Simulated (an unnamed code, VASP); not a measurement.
# CoTe2 (Mattagamite) in two plane-wave programs

Wanted: the spread between two codes on one cell, functional and k mesh. The structure shown comes from an earlier run, which isn't shown and may have moved the atoms alone.

Program: the unnamed code. Level of theory: plane waves, with VASP 6.6.1 beside it; LDA. Results are calculated unless marked as measured.

**1. The starting structure**

Symmetry: Pnnm, No. 58, orthorhombic system. The conventional cell has a = 5.184 Å, b = 6.155 Å, c = 3.845 Å, α = 90.00°, β = 90.00°, γ = 90.00°. Co has 6 Te at 2.51 to 2.53 Å nearest. Nearest to Te lie 3 Co at 2.51 to 2.53 Å and 1 Te at 2.96 Å. Farther neighbours and most contacts between anions are not listed.

**2. The unnamed code: elastic constants, LDA**

The unnamed code runs on its default PAW (the set named soft_2) files.

Elastic constants are differences of stresses under small strains, so they test the stress and the mesh.

File input.yaml:

```yaml
crystal:
  lattice:
    - [5.1842452035, 0.0, 0.0]
    - [0.0, 6.155132482, 0.0]
    - [0.0, 0.0, 3.84529404]
  atoms:
    - { symbol: Co, position: [0.0, 0.0, 0.0] }
    - { symbol: Co, position: [0.5, 0.5, 0.5] }
    - { symbol: Te, position: [0.2306663245, 0.3589984914, 0.0] }
    - { symbol: Te, position: [0.2693336755, 0.8589984914, 0.5] }
    - { symbol: Te, position: [0.7693336755, 0.6410015086, 0.0] }
    - { symbol: Te, position: [0.7306663245, 0.1410015086, 0.5] }
kpoints:
  mp_grid: { grid: [4, 4, 4] }
hamiltonian:
  xc: lda
scf:
  occupations: { method: methfessel_paxton, width: 0.25 }
output:
  forces: true
  stress: true
  eigenvalues: true
elastic:
  mode: relaxed_ion
  stencil: two_point
  amplitude: 0.01
```

On the command line:

```sh
$ dft run input.yaml --threads 8 --pin off --max-ram 16384MiB --backend cpu --events-out ev --progress --plain --runs-dir out
```

Numbers of over 12 decimals in the logs are rounded to 6 here.

The program printed:

```text
Engine: dft, aarch64-unknown-linux-gnu
Pseudopotentials: kind: paw
Pseudopotential: Co, paw, valence charge 17, recommended cutoff 420 eV (normal), Co.paw
Pseudopotential: Te, paw, valence charge 16, recommended cutoff 420 eV (normal), Te.paw
Functional definition: SPW92
  exchange = slater_x
  correlation = pw_c
Crystal: 6 atoms, lattice volume = 122.702 Å³
Basis set: ecut = 420 eV, 2409 PW (Γ)
Bands: 59, of which v1, the nominal top of the filled ones, is band 49 counted from 1 (48 counted from 0)
Symmetry: 8 space group operations
Space group: Pnnm (ITA 58), of the structure as read, at distance tolerance 5.0e-5 Å
k-points: 27 of 64
Non-local potential: Co, projectors of the file, l = 0: 3, l = 1: 2, l = 2: 3, l = 3: 1
Non-local potential: Te, projectors of the file, l = 0: 2, l = 1: 2, l = 2: 2, l = 3: 2
PAW form: soft (Blöchl's): semilocal exchange-correlation on the pseudo side does not see the compensation charge
PAW frozen core: Co, regenerated for the run's functional, and the local potential with it (the file was generated under x = pbe(κ = 0.804, μ = 0.219515), c = pbe(β = 0.066725))
PAW frozen core: Te, regenerated for the run's functional, and the local potential with it (the file was generated under x = pbe(κ = 0.804, μ = 0.219515), c = pbe(β = 0.066725))
PAW one-centre angular grid: Co, 590 points (default); XC on 64 Gauss nodes
PAW one-centre angular grid: Te, 590 points (default); XC on 64 Gauss nodes
Initial density: superposition of atomic densities (neutral atoms: chi_scale 0, normalization atom), corrected by the library's trained network
Initial wavefunctions: pseudopotential atomic-orbital guess
Functional: x = slater, c = lda
SCF iter   1: F=—  HF=-37435.869997 eV  |F-HF|=—  |Δ(HF+E_count)|=         —  Δρ=9.56e-3  dr2=3.01e-2  ethr=1.77e-3  ⟨swp⟩=7.2  Hψ=5969  notcnv=0
preconditioner: auto → Kerker (q_TF=auto, 2.628 Å⁻¹)  [metal: Δε(μ)=0.012 eV  Ē_g=8.169 eV  σ=0.250 eV  W_gap=0.04  n_scr=38 (ndim 8)  ℏωp=21.7 eV  f_vac=0.005  D(μ)=5.46/eV (n_scr^D=42)]
SCF iter   2: F=—  HF=-37435.857186 eV  |F-HF|=—  |Δ(HF+E_count)|=   1.28e-2  S|Δr|=    0.00e0  Δρ=4.20e-3  dr2=6.67e-3  ethr=3.07e-5  ⟨swp⟩=2.2  Hψ=2659  notcnv=0
SCF iter   3: F=—  HF=-37435.854850 eV  |F-HF|=—  |Δ(HF+E_count)|=   2.34e-3  S|Δr|=    0.00e0  Δρ=8.97e-4  dr2=7.02e-4  ethr=6.81e-6  ⟨swp⟩=2.1  Hψ=2862  notcnv=0
SCF iter   4: F=—  HF=-37435.854654 eV  |F-HF|=—  |Δ(HF+E_count)|=   1.96e-4  S|Δr|=    0.00e0  Δρ=2.07e-4  dr2=5.16e-5  ethr=7.17e-7  ⟨swp⟩=2.0  Hψ=1919  notcnv=0
SCF iter   5: F=—  HF=-37435.854634 eV  |F-HF|=—  |Δ(HF+E_count)|=   1.99e-5  S|Δr|=    0.00e0  Δρ=8.43e-5  dr2=7.54e-6  ethr=5.26e-8  ⟨swp⟩=2.0  Hψ=2011  notcnv=0
SCF iter   6: F=—  HF=-37435.854627 eV  |F-HF|=—  |Δ(HF+E_count)|=   6.76e-6  S|Δr|=    0.00e0  Δρ=2.39e-5  dr2=6.13e-7  ethr=7.70e-9  ⟨swp⟩=2.0  Hψ=2091  notcnv=0
SCF iter   7: F=—  HF=-37435.854627 eV  |F-HF|=—  |Δ(HF+E_count)|=   6.26e-9  S|Δr|=    0.00e0  Δρ=6.19e-6  dr2=4.57e-8  ethr=6.25e-10  ⟨swp⟩=2.5  Hψ=2672  notcnv=0
SCF iter   8: F=—  HF=-37435.854627 eV  |F-HF|=—  |Δ(HF+E_count)|=   3.02e-9  S|Δr|=    0.00e0  Δρ=1.98e-6  dr2=2.93e-9  ethr=4.66e-11  ⟨swp⟩=2.2  Hψ=2644  notcnv=0
SCF iter   9: F=—  HF=-37435.854627 eV  |F-HF|=—  |Δ(HF+E_count)|=  8.29e-10  S|Δr|=    0.00e0  Δρ=1.30e-6  dr2=1.92e-9  ethr=2.99e-12  ⟨swp⟩=2.0  Hψ=2867  notcnv=0
SCF iter  10: F=—  HF=-37435.854627 eV  |F-HF|=—  |Δ(HF+E_count)|=  1.38e-10  S|Δr|=    0.00e0  Δρ=5.87e-7  dr2=2.04e-10  ethr=1.96e-12  ⟨swp⟩=2.0  Hψ=1695  notcnv=0
SCF iter  11: F=—  HF=-37435.854627 eV  |F-HF|=—  |Δ(HF+E_count)|=  1.02e-10  S|Δr|=    0.00e0  Δρ=1.25e-7  dr2=2.42e-11  ethr=2.08e-13 (applied; sched 1.00e-12)  ⟨swp⟩=2.7  Hψ=2601  notcnv=0  defer=4
SCF iter  12: F=—  HF=-37435.854627 eV  |F-HF|=—  |Δ(HF+E_count)|=  7.28e-12  S|Δr|=    0.00e0  Δρ=4.54e-8  dr2=3.21e-12  ethr=2.46e-14 (applied; sched 1.00e-12)  ⟨swp⟩=2.0  Hψ=1910  notcnv=0  defer=60
SCF iter  13: F=—  HF=-37435.854627 eV  |F-HF|=—  |Δ(HF+E_count)|=  1.46e-11  S|Δr|=    0.00e0  Δρ=1.66e-8  dr2=4.39e-13  ethr=3.28e-15 (applied; sched 1.00e-12)  ⟨swp⟩=3.0  Hψ=3214  notcnv=0  defer=64
SCF iter  14: F=-37435.854627 eV  HF=-37435.854627 eV  |F-HF|=0.00e0  |Δ(HF+E_count)|=  1.46e-11  S|Δr|=    0.00e0  Δρ=6.86e-9  dr2=5.83e-14  ethr=1.00e-12  ⟨swp⟩=9.7  Hψ=6207  notcnv=0
SCF 1 converged in 14 iterations: F = -37435.854627 eV  dr2 = 5.83e-14
  greatest PAW one-centre occupation: 1.002 electrons in one spin orbital (limit 2), on the Co atom at site 0 (counted from 0), in its partial waves of l = 1
relax step   1: F+E_penalty+E_count = -37435.85462705 eV  Δ(F+E_penalty+E_count) = +0.000e0 eV  max|allowed force component| = 1.159e-4 eV/Å  Δτ_max = 0.0000 Å  (14 SCF iters, accepted)
Initial density: handed on by an earlier stage of this run
[...]
SCF iter   1: F=—  HF=-37435.851895 eV  |F-HF|=—  |Δ(HF+E_count)|=         —  Δρ=6.65e-9  dr2=5.56e-14  ethr=1.00e-12  ⟨swp⟩=2.8  Hψ=7293  notcnv=0
SCF iter   2: F=-37435.851895 eV  HF=-37435.851895 eV  |F-HF|=0.00e0  |Δ(HF+E_count)|=  7.28e-12  S|Δr|=    0.00e0  Δρ=2.47e-9  dr2=1.71e-14  ethr=1.00e-12  ⟨swp⟩=4.7  Hψ=5701  notcnv=0
SCF 64 converged in 2 iterations: F = -37435.851895 eV  dr2 = 1.71e-14
[...]
E_xc         = -816.066920
  E_vxc        = -835.871098  (∫ρ·V_xc dr)
  E_paw        = -20953.798300  (= ΣΔE_a)
  E_vpaw       = -2523.476039  (= ΣTr[D̂ρ^β])
  E_aug_tail   = -0.000723  (compensation charges beyond the density's cutoff)
  E_ewald      = -11645.816350
  E_core_change = 3.551146  (= ΣΔE_core)
  E_smearing   = -0.013081  (= −TS)
  E_closure    = -0.000000  (closes the sum)
  Σ components = -37435.854627   (vs F -37435.854627, Δ=0.00e0)
--- Forces (eV/Å), atoms counted from 1 ---
  atom   1  Co    -0.00000000    -0.00000000     0.00000000
  atom   2  Co    -0.00000000     0.00000000     0.00000000
  atom   3  Te     0.00000024    -0.00001229     0.00000000
  atom   4  Te    -0.00000024    -0.00001229     0.00000000
  atom   5  Te    -0.00000024     0.00001229     0.00000000
  atom   6  Te     0.00000024     0.00001229     0.00000000
  max |Σ_I F_I| component: 0.00e0 eV/Å
--- Stress (GPa, compression-positive) ---
       -0.000995      -0.000000      -0.000000
       -0.000000       0.002692      -0.000000
       -0.000000      -0.000000       0.001517
  P = ⅓ Tr σ = 0.0011 GPa (0.011 kbar)
--- Band table (eV; the first three rows and the last of 27) ---
  k-point 0: bands = [... 45 lower, 12.7629, 12.9818, 13.8155, 13.9145, 15.2816, 16.0317, 16.2898, 16.5263, ... 6 higher]
  k-point 1: bands = [... 45 lower, 12.5392, 13.1352, 13.2328, 14.2359, 14.2974, 14.3986, 15.6322, 15.8496, ... 6 higher]
  k-point 2: bands = [... 45 lower, 12.6706, 12.7498, 12.7498, 14.3340, 14.3340, 14.6194, 14.6194, 14.9418, ... 6 higher]
  k-point 26: bands = [... 45 lower, 12.7340, 12.9330, 12.9330, 14.7146, 14.7146, 15.0374, 15.0374, 15.3995, ... 6 higher]
--- Elastic constants: 6 strain directions × 2 members + reference (group order 8) ---
  dense FFT box of the reference and of every strained cell: 36×45×27
  strains applied: 11, 22, 33, 23, 13, 12; error gains: componentwise 1.00 (the most a stress slope's error grows in a printed constant), spectral 1.00 (1 for all six strains in a standard setting)
  reference relaxed by the batch: 2 steps; max|allowed force component| 1.16e-4 eV/Å at the deck's positions, 1.23e-5 at the last accepted step, 1.23e-5 by the solve of record
  largest displacement 1.5e-5 Å; the constants are those of the deck's cell at these positions:
  atoms:
    - { symbol: Co, position: [0, 0, 0.0] }
    - { symbol: Co, position: [0.5, 0.500000, 0.5] }
    - { symbol: Te, position: [0.230668, 0.359001, 0.0] }
    - { symbol: Te, position: [0.269332, 0.859001, 0.5] }
    - { symbol: Te, position: [0.769332, 0.640999, 0.0] }
    - { symbol: Te, position: [0.730668, 0.140999, 0.5] }
  C = ∂σ_k/∂η_j (tension-positive GPa; Voigt order 11 22 33 23 13 12):
       159.192     83.569     69.409      0.000     -0.000     -0.000
        83.532    203.100     55.285     -0.000     -0.000      0.000
        69.382     55.223    198.613     -0.000     -0.000     -0.000
         0.000      0.000      0.000     41.388      0.000      0.000
         0.000      0.000      0.000      0.000     48.229     -0.000
         0.000     -0.000     -0.000     -0.000     -0.000     70.676
  reference stress σ⁰ (GPa):      0.001     -0.003     -0.002      0.000      0.000      0.000
  C* (energy form; C + prestress term) asymmetry max|C*_kj − C*_jk| = 6.064e-2 GPa — a small one proves nothing (zero by symmetry where the batch's group is 432, −43m or m−3m); a large one is finite-difference/SCF noise where every solve meets its electron count
  moduli (Voigt/Reuss/Hill, GPa): K = 108.59/108.08/108.34   G = 55.57/52.44/54.01   E = 138.93   ν = 0.286
  mechanically stable: yes (min eigenvalue of sym C = 41.39 GPa)
  strain η (Voigt 11):  stress-route row diagonal C_11 = 159.19 GPa, energy-path curvature d²(F+E_count+ΔE)/dδ²/Ω₀ = 159.22 GPa
         δ    σ_11 (GPa)             F (eV)   n_scf  n_hpsi   n_pw
    -1.000e-2      -1.6220      -37435.8484250       2   12277   2392   relax 4 steps, max|allowed force component| 4.10e-5 eV/Å
     1.000e-2       1.5618      -37435.8485290       2   12158   2441   relax 4 steps, max|allowed force component| 5.31e-6 eV/Å
  strain η (Voigt 22):  stress-route row diagonal C_22 = 203.10 GPa, energy-path curvature d²(F+E_count+ΔE)/dδ²/Ω₀ = 203.08 GPa
         δ    σ_22 (GPa)             F (eV)   n_scf  n_hpsi   n_pw
    -1.000e-2      -2.1089      -37435.8466666       2   12205   2408   relax 5 steps, max|allowed force component| 6.04e-7 eV/Å
     1.000e-2       1.9531      -37435.8469987       2   12333   2443   relax 3 steps, max|allowed force component| 2.36e-6 eV/Å
  strain η (Voigt 33):  stress-route row diagonal C_33 = 198.61 GPa, energy-path curvature d²(F+E_count+ΔE)/dδ²/Ω₀ = 198.86 GPa
         δ    σ_33 (GPa)             F (eV)   n_scf  n_hpsi   n_pw
    -1.000e-2      -2.0424      -37435.8468708       2   12192   2404   relax 4 steps, max|allowed force component| 9.24e-6 eV/Å
     1.000e-2       1.9299      -37435.8471478       2   12160   2460   relax 3 steps, max|allowed force component| 3.03e-5 eV/Å
  strain η (Voigt 23):  stress-route row diagonal C_44 = 41.39 GPa, energy-path curvature d²(F+E_count+ΔE)/dδ²/Ω₀ = 41.38 GPa
         δ    σ_23 (GPa)             F (eV)   n_scf  n_hpsi   n_pw
    -1.000e-2      -0.4139      -37435.8530377       2   13507   2418   relax 5 steps, max|allowed force component| 5.78e-6 eV/Å
     1.000e-2       0.4139      -37435.8530377       2   13636   2418   relax 4 steps, max|allowed force component| 4.81e-6 eV/Å
  strain η (Voigt 13):  stress-route row diagonal C_55 = 48.23 GPa, energy-path curvature d²(F+E_count+ΔE)/dδ²/Ω₀ = 48.19 GPa
         δ    σ_13 (GPa)             F (eV)   n_scf  n_hpsi   n_pw
    -1.000e-2      -0.4823      -37435.8527870       2   13958   2412   relax 4 steps, max|allowed force component| 1.49e-5 eV/Å
     1.000e-2       0.4823      -37435.8527870       2   13587   2412   relax 3 steps, max|allowed force component| 2.95e-5 eV/Å
  strain η (Voigt 12):  stress-route row diagonal C_66 = 70.68 GPa, energy-path curvature d²(F+E_count+ΔE)/dδ²/Ω₀ = 70.70 GPa
         δ    σ_12 (GPa)             F (eV)   n_scf  n_hpsi   n_pw
    -1.000e-2      -0.7068      -37435.8518954       2   13468   2414   relax 6 steps, max|allowed force component| 9.31e-6 eV/Å
     1.000e-2       0.7068      -37435.8518953       2   13546   2414   relax 4 steps, max|allowed force component| 1.87e-5 eV/Å
[key lines of the parts left out:]
SCF converged after 10 iterations
Free energy (F): -37435.854627 eV
Fermi energy:    14.276784 eV
```

Wall time 1.9 min (8 threads of Arm Neoverse V1, shared host); peak memory 0.79 GiB.

The column dr2 measures how far the density is from self-consistency, as an energy; F and HF (Harris–Foulkes) agree once it is small.

(Continued in part 2 of 2.)

[Lines on the potential files, build, host, timing and source positions are cut from VASP's logs without a mark.]

[Logs are printed without paths, hosts, clocks, repeated set-up lines and the standing remarks that a program may print on its own settings, such as how far it seeks lower states.]

[Hosts, paths, dates, database ids (printed as entryN), source tags and the programs' standing remarks are cut or masked in the printed files.]

[VASP runs that did not converge can be left out without a line of their own.]
